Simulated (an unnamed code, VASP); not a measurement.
## TiS2: VASP beside the unnamed code

One calculation is typed for both programs; each brings its own data sets and cutoff. How far apart do they land?

Method: plane waves, with VASP 6.6.1 beside it; single point at PBEsol, in the unnamed code.

The database entry behind the starting cell is an old determination (1949), so it need not match the best structure at ambient conditions.

### Step 1. Set-up

The structure is trigonal, space group P-3m1 (No. 164). The conventional cell has a = 3.412 Å, b = 3.412 Å, c = 5.695 Å, α = 90.00°, β = 90.00°, γ = 120.00°. Nearest to Ti lie 6 S at 2.43 Å. S has 3 Ti at 2.43 Å nearest. Farther neighbours and most contacts between anions are not listed.

Structure file:

```xyz
3
Lattice="3.4120 0.0000 0.0000 -1.7060 2.9549 0.0000 0.0000 0.0000 5.6950" Properties=species:S:1:pos:R:3 pbc="T T T"
Ti    0.0000    0.0000    0.0000
S     1.7060    0.9850    4.2713
S     0.0000    1.9699    1.4238
```

### Step 2. VASP: single point, PBEsol

With cell and atoms fixed, the geometry can't cause a difference; cores, projectors, grids and the points listed under the comparison can.

Lines of VASP's logs that name or quote its potential files are left out.

INCAR reads:

```
SYSTEM = TiS2
PREC = Accurate
ENCUT = 400
EDIFF = 1E-05
NELM = 100
ISMEAR = 0
SIGMA = 0.05
LREAL = .FALSE.
ALGO = Normal
GGA = PS
NBANDS = 18
LASPH = .TRUE.
LORBIT = 11
LWAVE = .FALSE.
LCHARG = .FALSE.
KPAR = 4
```

POSCAR reads:

```
TiS2
1.0
    3.4120000000      0.0000000000      0.0000000000
   -1.7060000000      2.9548786777      0.0000000000
    0.0000000000      0.0000000000      5.6950000000
Ti S
1 2
Direct
    0.0000000000      0.0000000000      0.0000000000
    0.6666666667      0.3333333333      0.7500000000
    0.3333333333      0.6666666667      0.2500000000
```

KPOINTS reads:

```
Automatic mesh
0
Gamma
9 9 4
0 0 0
```

PAW data sets: Ti_sv and S (PBE family, release 64).

The run is started by

```console
$ mpirun -np 4 vasp_std
```

Numbers of over 12 decimals in the logs are rounded to 6 here.

Output:

```text
[banner, memory and clock lines left out]
running    4 mpi-ranks, on    1 nodes
 distrk:  each k-point on    1 cores,    4 groups
 distr:  one band on    1 cores,    1 groups

 POSCAR found type information on POSCAR TiS
 POSCAR found :  2 types and       3 ions
|                                                                             |
|               ----> ADVICE to this user running VASP <----                  |
|                                                                             |
|     You enforced a specific xc type in the INCAR file but a different       |
|     [... a line on the potential file left out ...]
|     I HOPE YOU KNOW WHAT YOU ARE DOING!                                     |
|                                                                             |

 LDA part: xc-table for (Slater+PW92), standard interpolation
 POSCAR, INCAR and KPOINTS ok, starting setup
 FFT: planning ... GRIDC
 FFT: planning ... GRID_SOFT
 FFT: planning ... GRID
 WAVECAR not read
 entering main loop
       N       E                     dE             d eps       ncg     rms          rms(c)
DAV:   1     0.184642889605E+03    0.18464E+03   -0.10127E+04  1556   0.112E+03
DAV:   2    -0.690039645148E+01   -0.19154E+03   -0.18600E+03  1680   0.317E+02
DAV:   3    -0.242409227560E+02   -0.17341E+02   -0.17043E+02  2224   0.940E+01
DAV:   4    -0.248690239672E+02   -0.62810E+00   -0.62713E+00  1980   0.167E+01
DAV:   5    -0.248909298688E+02   -0.21906E-01   -0.21900E-01  2344   0.288E+00    0.145E+01
DAV:   6    -0.222192312434E+02    0.26717E+01   -0.30039E+01  1830   0.467E+01    0.105E+01
DAV:   7    -0.214111751782E+02    0.80806E+00   -0.16746E+01  1900   0.303E+01    0.575E+00
DAV:   8    -0.211638231924E+02    0.24735E+00   -0.28864E+00  1758   0.142E+01    0.260E+00
DAV:   9    -0.211052604164E+02    0.58563E-01   -0.38411E-01  1860   0.501E+00    0.647E-01
DAV:  10    -0.211055951224E+02   -0.33471E-03   -0.15636E-02  1854   0.101E+00    0.373E-01
DAV:  11    -0.211071099055E+02   -0.15148E-02   -0.51879E-03  2210   0.504E-01    0.357E-01
DAV:  12    -0.211054181471E+02    0.16918E-02   -0.60930E-03  2134   0.559E-01    0.913E-02
DAV:  13    -0.211054445017E+02   -0.26355E-04   -0.18050E-04  1740   0.878E-02    0.624E-02
DAV:  14    -0.211054021884E+02    0.42313E-04   -0.16611E-04  2028   0.879E-02    0.927E-03
DAV:  15    -0.211054018750E+02    0.31340E-06   -0.40792E-06   930   0.167E-02
   1 F= -.21105402E+02 E0= -.21104866E+02  d E =-.107263E-02
```

OUTCAR, selected parts (step 2):

```text
ion  position               nearest neighbor table
   1  0.000  0.000  0.000-   2 2.43   3 2.43   3 2.43   2 2.43   2 2.43   3 2.43
   2  0.667  0.333  0.750-   1 2.43   1 2.43   1 2.43
   3  0.333  0.667  0.250-   1 2.43   1 2.43   1 2.43

  LATTYP: Found a hexagonal cell.
 ALAT       =     3.4120000000
 C/A-ratio  =     1.6691090270

 Subroutine GETGRP returns: Found 12 space group operations
 (whereof 12 operations were pure point group operations)

The static configuration has the point symmetry D_3d.

 Found     43 irreducible k-points:

   k-points           NKPTS =     43   k-points in BZ     NKDIM =     43   number of bands    NBANDS=     18

   dimension x,y,z NGX =    24 NGY =   24 NGZ =   40
   dimension x,y,z NGXF=    48 NGYF=   48 NGZF=   80

   ENCUT  =  400.0 eV  29.40 Ry    5.42 a.u.   5.56  5.56  9.29*2*pi/ulx,y,z

   NELECT =      24.0000    total number of electrons

 k-points in reciprocal lattice and weights: Automatic mesh
   0.00000000  0.00000000  0.00000000       0.003
   0.11111111  0.00000000  0.00000000       0.019
   0.22222222  0.00000000  0.00000000       0.019
   0.33333333 -0.00000000  0.00000000       0.019
   0.44444444  0.00000000  0.00000000       0.019
   0.11111111  0.11111111  0.00000000       0.019
   0.22222222  0.11111111  0.00000000       0.037
   0.33333333  0.11111111  0.00000000       0.037
   0.44444444  0.11111111  0.00000000       0.019
[...]
0.33333333  0.22222222  0.50000000       0.037
   0.33333333  0.33333333  0.50000000       0.006

 average (electrostatic) potential at core
       1 -76.1232       2 -85.8085       3 -85.8085

 E-fermi :   5.3499

 k-point     1 :       0.0000    0.0000    0.0000
  band No.  band energies     occupation
    ...
      6      -6.6856      2.00000
      7      -0.0311      2.00000
      8       2.5930      2.00000
      9       2.5930      2.00000
     10       5.3457      1.09394
     11       5.4479      0.00554
     12       5.4479      0.00554
     13       5.8251      0.00000
     14       5.8251      0.00000
     15       6.2254      0.00000
    ...

 k-point     2 :       0.1111    0.0000    0.0000
  band No.  band energies     occupation
    ...
      8       2.3299      2.00000
      9       2.6440      2.00000
     10       4.3613      2.00000
     11       4.8511      2.00000
     12       5.3114      1.72371
     13       5.9636      0.00000
     14       6.3576      0.00000
     15       6.4888      0.00000
     16       8.5620      0.00000
     17       8.7648      0.00000
    ...

 k-point     3 :       0.2222    0.0000    0.0000
  band No.  band energies     occupation
    ...
      8       1.8169      2.00000
      9       2.7480      2.00000
     10       2.7924      2.00000
     11       4.2372      2.00000
     12       4.7806      2.00000
     13       5.8148      0.00000
     14       6.7438      0.00000
     15       6.8519      0.00000
     16       8.6471      0.00000
     17       8.8025      0.00000
    ...

  Total       -1.5006090     -1.5006090     -0.8840251     -0.0000000      0.0000000      0.0000000
  in kB      -41.8731598    -41.8731598    -24.6679334     -0.0000000      0.0000000      0.0000000
  external PRESSURE =     -36.1380843 kB  Pullay stress =       0.0000000 kB

  energy-cutoff  :      400.00
  volume of cell :       57.42
      direct lattice vectors                 reciprocal lattice vectors
     3.412000000  0.000000000  0.000000000     0.293083236  0.169211685  0.000000000
    -1.706000000  2.954878678  0.000000000     0.000000000  0.338423370  0.000000000
     0.000000000  0.000000000  5.695000000     0.000000000  0.000000000  0.175592625

 POSITION                                       TOTAL-FORCE (eV/Angst)
 -----------------------------------------------------------------------------------
      0.00000      0.00000      0.00000         0.000000      0.000000      0.000000
      1.70600      0.98496      4.27125         0.000000      0.000000      0.255600
     -0.00000      1.96992      1.42375        -0.000000      0.000000     -0.255600
 -----------------------------------------------------------------------------------
    total drift:                               -0.000000      0.000000      0.000000

  FREE ENERGIE OF THE ION-ELECTRON SYSTEM (eV)
  ---------------------------------------------------
  free  energy   TOTEN  =       -21.1054018750 eV

  energy  without entropy=      -21.1043292403  energy(sigma->0) =      -21.10486556

 total charge
# of ion       s       p       d       tot
------------------------------------------
    1        2.187   6.191   1.807  10.185
    2        1.350   2.343   0.000   3.693
    3        1.350   2.343   0.000   3.693
--------------------------------------------------
tot          4.887  10.877   1.807  17.571

[... 3 further parts left out ...]
```

The run ends at a pressure of -3.61 GPa, with forces up to 0.26 eV/Å.

### Step 3. The unnamed code: single point, PBEsol

The unnamed code runs on its default PAW (the set named soft_2) files.

The same cell, functional, mesh and smearing now go to the unnamed code, which takes its cutoff from its data sets.

input.yaml reads:

```yaml
crystal:
  lattice:
    - [3.412, 0.0, 0.0]
    - [-1.706, 2.9548786777, 0.0]
    - [0.0, 0.0, 5.695]
  atoms:
    - { symbol: Ti, position: [0.0, 0.0, 0.0] }
    - { symbol: S, position: [0.6666666667, 0.3333333333, 0.75] }
    - { symbol: S, position: [0.3333333333, 0.6666666667, 0.25] }
hamiltonian:
  xc: pbesol
  pseudopotentials: { kind: paw }
kpoints:
  mp_grid: { grid: [9, 9, 4] }
scf:
  occupations: { method: gaussian, width: 0.05 }
  n_extra_bands: 4
output:
  forces: true
  stress: true
  eigenvalues: true
  write_density: true
  write_potential: true
  elf: true
  volumetric_format: npy
```

The run is started by

```console
$ dft run input.yaml --threads 2 --pin off --max-ram 4608MiB --backend cpu --events-out ev --progress --plain --runs-dir out
```

Output:

```text
scf.n_extra_bands = 4 over 12 filled bands (N_el = 24.0): the run solves 16 bands
Engine: dft, x86_64-unknown-linux-gnu
Pseudopotentials: kind: paw
Pseudopotential: Ti, paw, valence charge 12, recommended cutoff 420 eV (normal), Ti.paw
Pseudopotential: S, paw, valence charge 6, recommended cutoff 420 eV (normal), S.paw
Functional definition: PBEsol
  exchange = pbesol_x
  correlation = pbesol_c
Crystal: 3 atoms, lattice volume = 57.417 Å³
Basis set: ecut = 420 eV, 1123 PW (Γ), exchange–correlation on 48×48×80 points (8 copies of the dense FFT grid, shifted against one another)
Bands: 16, of which v1, the nominal top of the filled ones, is band 12 counted from 1 (11 counted from 0)
Symmetry: 12 space group operations
Space group: P-3m1 (ITA 164), of the structure as read, at distance tolerance 3.9e-5 Å
k-points: 43 of 324
Non-local potential: Ti, projectors of the file, l = 0: 3, l = 1: 2, l = 2: 3, l = 3: 1
Non-local potential: S, projectors of the file, l = 0: 2, l = 1: 2, l = 2: 2
PAW form: soft (Blöchl's): semilocal exchange-correlation on the pseudo side does not see the compensation charge
PAW frozen core: Ti, regenerated for the run's functional, and the local potential with it (the file was generated under x = pbe(κ = 0.804, μ = 0.219515), c = pbe(β = 0.066725))
PAW frozen core: S, regenerated for the run's functional, and the local potential with it (the file was generated under x = pbe(κ = 0.804, μ = 0.219515), c = pbe(β = 0.066725))
PAW one-centre angular grid: Ti, 590 points (default); XC on 64 Gauss nodes
PAW one-centre angular grid: S, 110 points (default); XC on 64 Gauss nodes
Initial density: superposition of atomic densities (neutral atoms: chi_scale 0, normalization atom), corrected by the library's trained network
Initial wavefunctions: pseudopotential atomic-orbital guess
Functional: x = pbesol(κ = 0.804, μ = 0.123457), c = pbesol(β = 0.046)
SCF iter   1: F=—  HF=-4247.721694 eV  |F-HF|=—  |Δ(HF+E_count)|=         —  Δρ=4.64e-3  dr2=1.40e-2  ethr=1.77e-3  ⟨swp⟩=5.0  Hψ=3687  notcnv=0
preconditioner: auto → Kerker (q_TF=auto, 2.359 Å⁻¹)  [metal: Δε(μ)=0.014 eV  Ē_g=6.975 eV  σ=0.050 eV  W_gap=0.15  n_scr=10 (ndim 8)  ℏωp=19.6 eV  f_vac=0.009  D(μ)=0.84/eV (n_scr^D=2)]
SCF iter   2: F=—  HF=-4247.718631 eV  |F-HF|=—  |Δ(HF+E_count)|=   3.06e-3  Δρ=2.56e-3  dr2=4.96e-3  ethr=5.84e-5  ⟨swp⟩=2.0  Hψ=1203  notcnv=0
SCF iter   3: F=—  HF=-4247.717665 eV  |F-HF|=—  |Δ(HF+E_count)|=   9.67e-4  Δρ=4.75e-4  dr2=1.77e-4  ethr=2.06e-5  ⟨swp⟩=2.0  Hψ=1006  notcnv=0
SCF iter   4: F=—  HF=-4247.717694 eV  |F-HF|=—  |Δ(HF+E_count)|=   2.96e-5  Δρ=1.53e-4  dr2=2.49e-5  ethr=7.36e-7  ⟨swp⟩=2.5  Hψ=1030  notcnv=0
SCF iter   5: F=—  HF=-4247.717700 eV  |F-HF|=—  |Δ(HF+E_count)|=   5.88e-6  Δρ=4.31e-5  dr2=3.91e-6  ethr=1.04e-7  ⟨swp⟩=2.0  Hψ=946  notcnv=0
SCF iter   6: F=—  HF=-4247.717700 eV  |F-HF|=—  |Δ(HF+E_count)|=   4.04e-7  Δρ=1.28e-5  dr2=2.56e-7  ethr=1.63e-8  ⟨swp⟩=2.2  Hψ=907  notcnv=0
SCF iter   7: F=-4247.717700 eV  HF=-4247.717700 eV  |F-HF|=5.05e-10  |Δ(HF+E_count)|=   1.68e-8  Δρ=3.79e-6  dr2=1.22e-8  ethr=4.17e-10  ⟨swp⟩=8.2  Hψ=4010  notcnv=0
SCF 1 converged in 7 iterations: F = -4247.717700 eV  dr2 = 1.22e-8
  greatest PAW one-centre occupation: 0.999 electrons in one spin orbital (limit 2), on the Ti atom at site 0 (counted from 0), in its partial waves of l = 0
SCF converged after 7 iterations
Free energy (F): -4247.717700 eV
Harris-Foulkes:  -4247.717700 eV  (|F-HF|=5.05e-10)
Internal energy: -4247.716603 eV  (E = F + TS)
E sigma→0 (E₀):  -4247.717152 eV
Entropy (-TS):   -0.001097 eV (-0.366 meV/atom)
Fermi energy:    7.715823 eV
--- Per-component energies (eV) ---
  E_band       = -215.419004
  E_kinetic    = 483.715655
  E_local      = -1567.939218  (includes V_loc(G=0)·N_el)
  E_nonlocal   = 64.325120
  E_hartree    = 639.598445
  E_xc         = -289.195447
  E_vxc        = -296.570344  (∫ρ·V_xc dr)
  E_paw        = -2189.383100  (= ΣΔE_a)
  E_vpaw       = -178.144881  (= ΣTr[D̂ρ^β])
  E_aug_tail   = 0.000126  (compensation charges beyond the density's cutoff)
  E_ewald      = -1389.101467
  E_core_change = 0.263283  (= ΣΔE_core)
  E_smearing   = -0.001097  (= −TS)
  E_closure    = -0.000000  (closes the sum)
  Σ components = -4247.717700   (vs F -4247.717700, Δ=0.00e0)
--- Forces (eV/Å), atoms counted from 1 ---
  atom   1  Ti    -0.00000000     0.00000000     0.00000000
  atom   2  S      0.00000000    -0.00000000     0.27594246
  atom   3  S     -0.00000000     0.00000000    -0.27594246
  max |Σ_I F_I| component: 9.25e-18 eV/Å
--- Stress (GPa, compression-positive) ---
       -4.099912      -0.000000       0.000000
        0.000000      -4.099912      -0.000000
        0.000000      -0.000000      -2.496867
  P = ⅓ Tr σ = -3.5656 GPa (-35.656 kbar)
--- Band table (eV; the first three rows and the last of 43) ---
  k-point 0: bands = [... 8 lower, 4.9536, 7.7113, 7.8095, 7.8095, 8.1928, 8.1928, 8.5953, 11.1844]
  k-point 1: bands = [... 8 lower, 4.9758, 6.5252, 7.7177, 7.7177, 8.1841, 8.1841, 9.0357, 11.3372]
  k-point 2: bands = [... 8 lower, 4.9988, 5.2407, 7.6309, 7.6309, 8.1739, 8.1739, 9.2003, 11.4915]
  k-point 42: bands = [... 8 lower, 3.8715, 4.6634, 5.5342, 5.5342, 8.8691, 9.1684, 9.1684, 11.3786]
```

Elapsed: 1.3 s, on 2 threads of Intel Xeon 6975P-C (Granite Rapids), shared host; peak memory 0.37 GiB.

The column dr2 measures how far the density is from self-consistency, as an energy; F and HF (Harris–Foulkes) agree once it is small.

The run ends at a pressure of -3.57 GPa, with forces up to 0.28 eV/Å.

### Step 4. Differences

Known differences besides the potentials themselves: the cutoff is 420 eV in the unnamed code and 400 eV in VASP; the unnamed code makes its cores anew for this functional, VASP keeps those of its PBE data sets. Total energies have different zeros and are not compared.

Both answers:

```csv
quantity,unnamed code,VASP,difference
pressure (GPa),-3.57,-3.61,+0.05
```

Forces (eV/Å; atoms numbered as in POSCAR):

```csv
atom,"unnamed code x, y, z","VASP x, y, z"
Ti1,"0.000, 0.000, 0.000","0.000, 0.000, 0.000"
S2,"0.000, 0.000, 0.276","0.000, 0.000, 0.256"
S3,"0.000, 0.000, -0.276","0.000, 0.000, -0.256"
```

The forces differ by 9.6 meV/Å r.m.s., which is 8.0 % of the r.m.s. force of 0.12 eV/Å (both taken over all components).

### Step 5. Results

```json
{"r.m.s. force difference (single point, PBEsol)": "9.6 meV/Å"}
```

**Reading.** The r.m.s. force difference is 9.6 meV/Å (single point, PBEsol), within the 12 meV/Å picked in this series as the mark of a large difference. Such differences can come from data sets, numerical settings and the points named under the comparisons, not from the functional's error against experiment.

[Lines on the potential files, build, host, timing and source positions are cut from VASP's logs without a mark.]

[Logs are printed without paths, hosts, clocks, repeated set-up lines and the standing remarks that a program may print on its own settings, such as how far it seeks lower states.]

[Hosts, paths, dates, database ids (printed as entryN), source tags and the programs' standing remarks are cut or masked in the printed files.]
